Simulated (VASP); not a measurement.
SrF2 (fluorite): the bulk modulus from VASP (plane waves, PAW) at several levels of theory. Static lattice, third-order Birch-Murnaghan fit over five volumes.  The measured value holds thermal and zero-point effects that the static calculation lacks.

```csv
level,bulk modulus (GPa),error against measurement
LDA,85.1,+23.4 %
PBE,64.5,-6.6 %
PBEsol,72.7,+5.3 %
SCAN,76.5,+10.8 %
r2SCAN,74.0,+7.2 %
```

Measured: 69.0 GPa (as given by On the Morphology of Group II Metal Fluoride Nanocrystals at Finite Temperature and Partial Pressure of HF, PMC6154342).

The cell of the LDA run:

```cif
data_F8Sr4
_chemical_formula_sum 'Sr4 F8'
_space_group_name_H-M_alt 'Fm-3m'
_space_group_IT_number 225
_space_group_name_Hall '-F 4 2 3'
_cell_length_a 5.68244
_cell_length_b 5.68244
_cell_length_c 5.68244
_cell_angle_alpha 90.000
_cell_angle_beta 90.000
_cell_angle_gamma 90.000
loop_
_atom_site_label
_atom_site_type_symbol
_atom_site_symmetry_multiplicity
_atom_site_Wyckoff_symbol
_atom_site_fract_x
_atom_site_fract_y
_atom_site_fract_z
_atom_site_occupancy
Sr1 Sr 4 a 0.00000 0.00000 0.00000 1
F1 F 8 c 0.25000 0.25000 0.25000 1
```
(The calculation used a cell of 3 atoms; values per cell refer to that cell.)

Only levels that ran to the end are used. Left out are those held back, those with too coarse a band path, GW runs whose mesh misses a band edge, hybrids' fits of cells that aren't cubic and levels without matching references; a question may draw on a part of the rest.

The compound is SrF2 in the fluorite structure.
